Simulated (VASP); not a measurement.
# TiW (Cmmm) in VASP: further runs

The runs below take TiW through single point, with PBEsol.

Everything below comes from runs of VASP 6.6.1. Logs are shortened: lines on timing, memory, paths and dates and some standing lists are left out, and cuts for length are marked.

## 1. The cell of the first run

It takes space group Cmmm (No. 65, orthorhombic). Conventional cell: a = 3.187 Å, b = 4.509 Å, c = 4.468 Å, α = 90.00°, β = 90.00°, γ = 90.00°. Ti (site symmetry mmm) has 8 W at 2.74 to 3.17 Å and 6 Ti at 2.76 to 3.19 Å within 3.6 Å. Within 3.6 Å of W (site symmetry mmm) lie 8 Ti at 2.74 to 3.17 Å and 6 W at 2.76 to 3.19 Å.

## 2. Single point, PBEsol, collinear spin, zero start

INCAR reads:

```
PREC = Accurate ; ENCUT = 520
EDIFF = 1E-6 ; ISMEAR = -1
SIGMA = 0.08 ; LREAL = False
LASPH = True ; NELM = 150
ALGO = Normal ; ISIF = 2
LWAVE = False ; LCHARG = False
ISPIN = 2 ; MAGMOM = 0 0
LORBIT = 11 ; NUPDOWN = 0.0
LMAXMIX = 4 ; GGA = PS
NBANDS = 24
```

KPOINTS reads:

```
regular mesh
0
Gamma
  15 15 9
```

POSCAR reads:

```
TiW
1.0
    1.5937252200     -2.2546343387      0.0000000000
    1.5937252200      2.2546343387      0.0000000000
    0.0000000000      0.0000000000      4.4681168022
Ti W
1 1
Direct
    0.0000000000      0.0000000000      0.0000000000
    0.5000000000      0.5000000000      0.5000000000
```

Potentials or basis: VASP PAW PBE potentials, release 64 (Ti_sv, W_sv).

Launch:

```bash
$ cat potpaw_PBE.64/Ti_sv/POTCAR potpaw_PBE.64/W_sv/POTCAR > POTCAR
$ mpirun -np 1 vasp_std > vasp.out
```

OUTCAR:

```text
PREC = Accurate
   ENCUT = 520
   EDIFF = 1E-6
   ISMEAR = -1
   LREAL = False
   LASPH = True
   NELM = 150
   ISIF = 2
   ISPIN = 2
   LORBIT = 11
   NUPDOWN = 0.0
   GGA = PS

 ion  position               nearest neighbor table
   1  0.000  0.000  0.000-   2 2.74   2 2.74   2 2.74   2 2.74   2 3.17   2 3.17   2 3.17   2 3.17

   2  0.500  0.500  0.500-   1 2.74   1 2.74   1 2.74   1 2.74   1 3.17   1 3.17   1 3.17   1 3.17

  LATTYP: Found a base centered orthorhombic cell.
 ALAT       =     3.1874504400
 B/A-ratio  =     1.4146945222
 C/A-ratio  =     1.4017839293

  Lattice vectors:

 A1 = (   1.5937252200,  -2.2546343387,   0.0000000000)
 A2 = (   1.5937252200,   2.2546343387,   0.0000000000)
 A3 = (   0.0000000000,   0.0000000000,   4.4681168022)

Analysis of symmetry for initial positions (statically):
=====================================================================
 Subroutine PRICEL returns:
 Original cell was already a primitive cell.

 Routine SETGRP: Setting up the symmetry group for a
 base centered orthorhombic supercell.

 Subroutine GETGRP returns: Found  8 space group operations
 (whereof  8 operations were pure point group operations)
 out of a pool of  8 trial point group operations.

The static configuration has the point symmetry D_2h.

Analysis of symmetry for dynamics (positions and initial velocities):
=====================================================================
 Subroutine PRICEL returns:
 Original cell was already a primitive cell.

 Routine SETGRP: Setting up the symmetry group for a
 base centered orthorhombic supercell.

 Subroutine GETGRP returns: Found  8 space group operations
 (whereof  8 operations were pure point group operations)
 out of a pool of  8 trial point group operations.

The dynamic configuration has the point symmetry D_2h.

Analysis of structural, dynamic, and magnetic symmetry:
=====================================================================
 Subroutine PRICEL returns:
 Original cell was already a primitive cell.

 Routine SETGRP: Setting up the symmetry group for a
 base centered orthorhombic supercell.

 Subroutine GETGRP returns: Found  8 space group operations
 (whereof  8 operations were pure point group operations)
 out of a pool of  8 trial point group operations.

The overall configuration has the point symmetry D_2h.

 Subroutine INISYM returns: Found  8 space group operations
 (whereof  8 operations are pure point group operations),
 and found     1 'primitive' translations

----------------------------------------------------------------------------------------

                                     Primitive cell

  volume of cell :      32.1103

  direct lattice vectors                    reciprocal lattice vectors
     1.593725220 -2.254634339  0.000000000     0.313730368 -0.221765451  0.000000000
     1.593725220  2.254634339  0.000000000     0.313730368  0.221765451  0.000000000
     0.000000000  0.000000000  4.468116802     0.000000000  0.000000000  0.223807936

  length of vectors
     2.761038949  2.761038949  4.468116802     0.384196120  0.384196120  0.223807936

  position of ions in fractional coordinates (direct lattice)
     0.000000000  0.000000000  0.000000000
     0.500000000  0.500000000  0.500000000

  ion indices of the primitive-cell ions
   primitive index   ion index
                 1           1
                 2           2

----------------------------------------------------------------------------------------

 KPOINTS: regular mesh

Automatic generation of k-mesh.
 Grid dimensions read from file:
 generate k-points for:   15   15    9

 Generating k-lattice:

  Cartesian coordinates                     Fractional coordinates (reciprocal lattice)
     0.020915358 -0.014784363  0.000000000     0.066666667  0.000000000  0.000000000
     0.020915358  0.014784363  0.000000000     0.000000000  0.066666667  0.000000000
     0.000000000  0.000000000  0.024867548     0.000000000  0.000000000  0.111111111

  Length of vectors
     0.025613075  0.025613075  0.024867548

  Shift w.r.t. Gamma in fractional coordinates (k-lattice)
     0.000000000  0.000000000  0.000000000

 Subroutine IBZKPT returns following result:
 ===========================================

 Found    320 irreducible k-points:

 Following reciprocal coordinates:
            Coordinates               Weight
  0.000000  0.000000  0.000000      1.000000
  0.066667  0.000000  0.000000      4.000000
  0.133333  0.000000  0.000000      4.000000
  0.200000 -0.000000  0.000000      4.000000
  0.266667  0.000000  0.000000      4.000000
  0.333333  0.000000  0.000000      4.000000
[... 16 lines left out ...]
  0.133333  0.133333  0.000000      2.000000
  0.200000  0.133333  0.000000      4.000000
 [... further k-points ...]
   k-points           NKPTS =    320   k-points in BZ     NKDIM =    320   number of bands    NBANDS=     24
   number of dos      NEDOS =    301   number of ions     NIONS =      2
   total plane-waves  NPLWV =  20736
   dimension x,y,z NGX =    24 NGY =   24 NGZ =   36
   dimension x,y,z NGXF=    48 NGYF=   48 NGZF=   72
   ions per type =               1   1
   NGX,Y,Z   is equivalent  to a cutoff of  14.45, 14.45, 13.39 a.u.
   NGXF,Y,Z  is equivalent  to a cutoff of  28.90, 28.90, 26.79 a.u.
 SYSTEM =  unknown system
   PREC   = accura    normal or accurate (medium, high low for compatibility)
   ISTART =      0    job   : 0-new  1-cont  2-samecut
   ICHARG =      2    charge: 1-file 2-atom 10-const
   ISPIN  =      2    spin polarized calculation?
   LNONCOLLINEAR =      F non collinear calculations
   LSORBIT =      F    spin-orbit coupling
   LASPH  =      T    aspherical Exc in radial PAW
   ENCUT  =  520.0 eV  38.22 Ry    6.18 a.u.   5.13  5.13  8.31*2*pi/ulx,y,z
   NELM   =    150;   NELMIN=  2; NELMDL= -5     # of ELM steps
   EDIFF  = 0.1E-05   stopping-criterion for ELM
   LREAL  =      F    real-space projection
   EDIFFG = 0.1E-04   stopping-criterion for IOM
   NSW    =      0    number of steps for IOM
   IBRION =     -1    ionic relax: 0-MD 1-quasi-New 2-CG
   NFREE  =      0    steps in history (QN), initial steepest desc. (CG)
   ISIF   =      2    stress and relaxation
   ISYM   =      2    0-nonsym 1-usesym 2-fastsym
   POTIM  = 0.5000    time-step for ionic-motion
   TEBEG  =    0.0;   TEEND  =   0.0 temperature during run
   PSTRESS=    0.0 pullay stress
   NELECT =      26.0000    total number of electrons
   NUPDOWN=       0.0000    fix difference up-down
   EMIN   =  10.00;   EMAX   =-10.00  energy-range for DOS
   EFERMI =   0.00;   METHOD = LEGACY
   ISMEAR =    -1;   SIGMA  =   0.08  broadening in eV -4-tet -1-fermi 0-gaus
   EFERMI_NEDOS =   21; number of points for ismear=-14 and -15
   IALGO  =     38    algorithm
   IMIX   =      4    mixing-type and parameters
     AMIX     =   0.40;   BMIX     =  1.00
     AMIX_MAG =   1.60;   BMIX_MAG =  1.00
  volume/ion in A,a.u.               =      16.06       108.35
  Fermi-wavevector in a.u.,A,eV,Ry     =   1.525871  2.883479 31.678219  2.328283
  Thomas-Fermi vector in A             =   2.633982
   LORBIT       =     11    0 simple, 1 ext, 2 COOP (PROOUT), +10 PAW based schemes
   GGA     = PS    functional components
   LHFCALC =     F    Hartree Fock is set to
   AEXX    =    0.0000 exact exchange contribution
   IVDW    =     0    specifies the selected vdW correction
   LEPSILON=     F    determine dielectric tensor
   LRPA    =     F    only Hartree local field effects (RPA)
 spin polarized calculation
  energy-cutoff  :      520.00
  volume of cell :       32.11
 maximum number of plane-waves:       878
 NGX is ok and might be reduce to    24
   NGX = 11   NGY = 11   NGZ = 17

 number of electron      25.9999999 magnetization       0.0000000

 number of electron      25.9999999 magnetization      -0.0000000

 Free energy of the ion-electron system (eV)
  ---------------------------------------------------
  ext. energy  EPLUGINS =         0.00000000
  ---------------------------------------------------
  free energy    TOTEN  =       -22.20954498 eV

  energy without entropy =      -22.15146605  energy(sigma->0) =      -22.18050552

 E-fermi :   9.5378     XC(G=0): -12.8677

 val. band max:        9.5329136503   @ k =   0.2667   0.0667   0.2222
 cond. band min:       9.5425882403   @ k =   0.3333   0.2000   0.3333
 fundamental gap:      0.0096745900
 Fermi energy:         9.5377805293

 spin component 1

 k-point     1 :       0.0000    0.0000    0.0000
  band No.  band energies     occupation
      1     -63.7827      1.00000
      2     -46.5472      1.00000
      3     -28.0765      1.00000
      4     -27.6430      1.00000
      5     -27.4523      1.00000
      6     -22.8002      1.00000
[... 16 lines left out ...]
     23      26.0323      0.00000
     24      26.1994      0.00000
[... 598 lines left out ...]
      2     -46.4990      1.00000
      3     -27.9890      1.00000
      4     -27.9368      1.00000
      5     -27.6844      1.00000
      6     -22.8653      1.00000
[... 16 lines left out ...]
     23      22.9047      0.00000
     24      26.8998      0.00000

 [... further k-points ...]

 spin component 2

 k-point     1 :       0.0000    0.0000    0.0000
  band No.  band energies     occupation
      1     -63.7827      1.00000
      2     -46.5473      1.00000
      3     -28.0765      1.00000
      4     -27.6430      1.00000
      5     -27.4523      1.00000
      6     -22.8002      1.00000
[... 16 lines left out ...]
     23      26.0323      0.00000
     24      26.2015      0.00000
[... 598 lines left out ...]
      2     -46.4990      1.00000
      3     -27.9890      1.00000
      4     -27.9368      1.00000
      5     -27.6844      1.00000
      6     -22.8653      1.00000
[... 16 lines left out ...]
     23      22.9047      0.00000
     24      26.9000      0.00000

 [... further k-points ...]
[... 5 lines left out ...]
  --------------------------------------------------------------------------------------
  -------------------------------------------------------------------------------------
  Total       -1.1666621     -0.7970365     -0.9965239     -0.0000000      0.0000000      0.0000000
  in kB      -58.2118778    -39.7690049    -49.7226462     -0.0000000      0.0000000      0.0000000
  external PRESSURE =     -49.2345096 kB  Pullay stress =       0.0000000 kB

 VOLUME and BASIS-vectors are now :
 -----------------------------------------------------------------------------
  energy-cutoff  :      520.00
  volume of cell :       32.11
      direct lattice vectors                 reciprocal lattice vectors
     1.593725220 -2.254634339  0.000000000     0.313730368 -0.221765451  0.000000000
     1.593725220  2.254634339  0.000000000     0.313730368  0.221765451  0.000000000
     0.000000000  0.000000000  4.468116802     0.000000000  0.000000000  0.223807936

 POSITION                                       TOTAL-FORCE (eV/Angst)
 -----------------------------------------------------------------------------------
      0.00000      0.00000      0.00000         0.000000     -0.000000      0.000000
      1.59373      0.00000      2.23406        -0.000000      0.000000      0.000000
 -----------------------------------------------------------------------------------
    total drift:                                0.000000      0.000000     -0.000000

  FREE ENERGIE OF THE ION-ELECTRON SYSTEM (eV)
  ---------------------------------------------------
  free  energy   TOTEN  =       -22.2095449843 eV

  energy  without entropy=      -22.1514660460  energy(sigma->0) =      -22.18050552

 total charge

# of ion       s       p       d       tot
------------------------------------------
    1        2.243   6.166   1.961  10.369
    2        2.421   6.262   3.379  12.062
--------------------------------------------------
tot          4.664  12.428   5.340  22.432

 magnetization (x)

# of ion       s       p       d       tot
------------------------------------------
    1        0.000  -0.000   0.000   0.000
    2        0.000  -0.000   0.000   0.000
--------------------------------------------------
tot          0.000  -0.000   0.000   0.000
```

Run time: 3.8 min. Hardware: 1 thread of AMD EPYC 9R45 (Zen 5), shared host; peak memory 0.43 GiB.

What came out:

```
Free energy                                           : -22.2095 eV
Pressure                                              : -4.9 GPa
Net moment                                            : 0.00 μB per cell
Valence electrons inside the program's atomic spheres : Ti 10.37; W 12.06
```

Stress tensor (GPa, compression positive):
```
-5.82  0.00  0.00
 0.00 -3.98  0.00
 0.00  0.00 -4.97
```

Caveat: the PAW data sets were made with another functional, which shifts forces and pressure a little; spin-orbit coupling is left out, which moves the levels of the heavy elements; the total moment is fixed, so each spin has its own Fermi level.

## 3. Single point, PBEsol, collinear spin, ferromagnetic start

INCAR reads:

```
SYSTEM = TiW
ALGO = Normal ; EDIFF = 1E-7
ENCUT = 520 ; GGA = PS
ISIF = 2 ; ISMEAR = -1
ISPIN = 2 ; LASPH = .TRUE.
LCHARG = .FALSE. ; LMAXMIX = 4
LORBIT = 11 ; LREAL = .FALSE.
LWAVE = .FALSE. ; MAGMOM = 0.6 0.6
NBANDS = 24 ; NELM = 150
NUPDOWN = 1.2 ; PREC = Accurate
SIGMA = 0.08
```

KPOINTS reads:

```
k-points
0
G
  15 15 9
  0 0 0
```

POSCAR is that of step 2.

Potentials or basis: VASP PAW PBE potentials, release 64 (Ti_sv, W_sv).

Launch:

```bash
$ cat potpaw_PBE.64/Ti_sv/POTCAR potpaw_PBE.64/W_sv/POTCAR > POTCAR
$ mpirun -np 1 vasp_std > vasp.out
```

OUTCAR:

```text
SYSTEM = TiW
   EDIFF = 1E-7
   ENCUT = 520
   GGA = PS
   ISIF = 2
   ISMEAR = -1
   ISPIN = 2
   LASPH = .TRUE.
   LORBIT = 11
   LREAL = .FALSE.
   NELM = 150
   NUPDOWN = 1.2
   PREC = Accurate

 ion  position               nearest neighbor table
   1  0.000  0.000  0.000-   2 2.74   2 2.74   2 2.74   2 2.74   2 3.17   2 3.17   2 3.17   2 3.17

   2  0.500  0.500  0.500-   1 2.74   1 2.74   1 2.74   1 2.74   1 3.17   1 3.17   1 3.17   1 3.17

  LATTYP: Found a base centered orthorhombic cell.
 ALAT       =     3.1874504400
 B/A-ratio  =     1.4146945222
 C/A-ratio  =     1.4017839293

  Lattice vectors:

 A1 = (   1.5937252200,  -2.2546343387,   0.0000000000)
[... 1512 lines left out ...]
 VOLUME and BASIS-vectors are now :
 -----------------------------------------------------------------------------
  energy-cutoff  :      520.00
  volume of cell :       32.11
      direct lattice vectors                 reciprocal lattice vectors
     1.593725220 -2.254634339  0.000000000     0.313730368 -0.221765451  0.000000000
     1.593725220  2.254634339  0.000000000     0.313730368  0.221765451  0.000000000
     0.000000000  0.000000000  4.468116802     0.000000000  0.000000000  0.223807936

 POSITION                                       TOTAL-FORCE (eV/Angst)
 -----------------------------------------------------------------------------------
      0.00000      0.00000      0.00000         0.000000      0.000000      0.000000
      1.59373      0.00000      2.23406        -0.000000      0.000000      0.000000
 -----------------------------------------------------------------------------------
    total drift:                                0.000000      0.000000     -0.000000

  FREE ENERGIE OF THE ION-ELECTRON SYSTEM (eV)
  ---------------------------------------------------
  free  energy   TOTEN  =       -22.0934666537 eV

  energy  without entropy=      -22.0512103495  energy(sigma->0) =      -22.07233850

 total charge

# of ion       s       p       d       tot
------------------------------------------
    1        2.242   6.166   1.969  10.377
    2        2.421   6.264   3.377  12.063
--------------------------------------------------
tot          4.663  12.431   5.346  22.440

 magnetization (x)

# of ion       s       p       d       tot
------------------------------------------
    1        0.012   0.046   0.629   0.687
    2       -0.000   0.044   0.140   0.184
--------------------------------------------------
tot          0.012   0.090   0.769   0.871
```

stdout:

```text
POSCAR found type information on POSCAR TiW
 POSCAR found :  2 types and       2 ions
 scaLAPACK will be used
 -----------------------------------------------------------------------------
|                                                                             |
|                                                                             |
|     You enforced a specific xc type in the INCAR file but a different       |
|     I HOPE YOU KNOW WHAT YOU ARE DOING!                                     |
|                                                                             |
 -----------------------------------------------------------------------------

 LDA part: xc-table for (Slater+PW92), standard interpolation
 POSCAR, INCAR and KPOINTS ok, starting setup
 FFT: planning ... GRIDC
 FFT: planning ... GRID_SOFT
 FFT: planning ... GRID
 WAVECAR not read
 entering main loop
```

It took 4.3 min on 1 thread of AMD EPYC 9R45 (Zen 5), shared host; peak memory 0.43 GiB.

Results:

```yaml
Free_energy: -22.0935 eV
Pressure: -3.4 GPa
Net_moment: 1.20 μB per cell
Site_moments: Ti +0.69; W +0.18 μB
Valence_electrons_inside_the_program's_atomic_spheres: Ti 10.38; W 12.06
```

Caveat: the PAW data sets were made with another functional, which shifts forces and pressure a little; spin-orbit coupling is left out, which moves the levels of the heavy elements; the total moment is fixed, so each spin has its own Fermi level.

## 4. Single point, PBEsol, collinear spin, ferromagnetic start

INCAR reads:

```
SYSTEM = TiW
ALGO = Normal
EDIFF = 1E-6
ENCUT = 520
GGA = PS
ISIF = 2
ISMEAR = -1
ISPIN = 2
LASPH = .TRUE.
LCHARG = .FALSE.
LMAXMIX = 4
LORBIT = 11
LREAL = .FALSE.
LWAVE = .FALSE.
MAGMOM = 1 1
NBANDS = 24
NELM = 150
PREC = Accurate
SIGMA = 0.08
```

KPOINTS is that of step 3.

POSCAR is that of step 3.

Launch:

```bash
$ cat potpaw_PBE.64/Ti_sv/POTCAR potpaw_PBE.64/W_sv/POTCAR > POTCAR
$ mpirun -np 1 vasp_std > vasp.out
```

It took 3.8 min on 1 thread of Intel Xeon Platinum 8488C (Sapphire Rapids), shared host; peak memory 0.46 GiB.

Results (log left out):

```yaml
Free_energy: -22.2095 eV
Pressure: -4.9 GPa
Band_gap_on_the_k_mesh: zero (filled and empty bands overlap)
Net_moment: 0.00 μB per cell
Valence_electrons_inside_the_program's_atomic_spheres: Ti 10.37; W 12.06
```

Stress tensor (GPa, compression positive):
```
-5.83  0.00  0.00
 0.00 -3.98  0.00
 0.00  0.00 -4.98
```

Levels at points of the mesh, in eV from the Fermi level:
Spin up:
```csv
k point,band 9,band 10,band 11,band 12,band 13,band 14,band 15,band 16,band 17,band 18
"(0.00, 0.00, 0.00)",-7.65,-4.05,-2.01,0.34,0.48,0.67,1.53,2.92,2.97,3.04
```
Spin down:
```csv
k point,band 9,band 10,band 11,band 12,band 13,band 14,band 15,band 16,band 17,band 18
"(0.00, 0.00, 0.00)",-7.65,-4.05,-2.01,0.34,0.48,0.67,1.53,2.92,2.97,3.04
```

Caveat: the PAW data sets were made with another functional, which shifts forces and pressure a little; spin-orbit coupling is left out, which moves the levels of the heavy elements.

## 5. The runs side by side

```tsv
spin	fixed moment (μB)	pressure (GPa)	moment (μB)
collinear, zero start	0.0	-4.9	0.00
collinear, ferromagnetic start	1.2	-3.4	1.20
collinear, ferromagnetic start	-	-4.9	0.00
```

Alike in all rows: task single point; level PBEsol; potentials or basis VASP PAW PBE potentials, release 64 (Ti_sv, W_sv); cell as given; k mesh 15 × 15 × 9; cutoff (eV) 520; smearing fermi-dirac 0.08 eV.

Caveats: the PAW data sets were made with another functional, which shifts forces and pressure a little; spin-orbit coupling is left out, which moves the levels of the heavy elements; the total moment is fixed, so each spin has its own Fermi level (some runs).

Absolute energies hang on the potentials; compare differences alone.
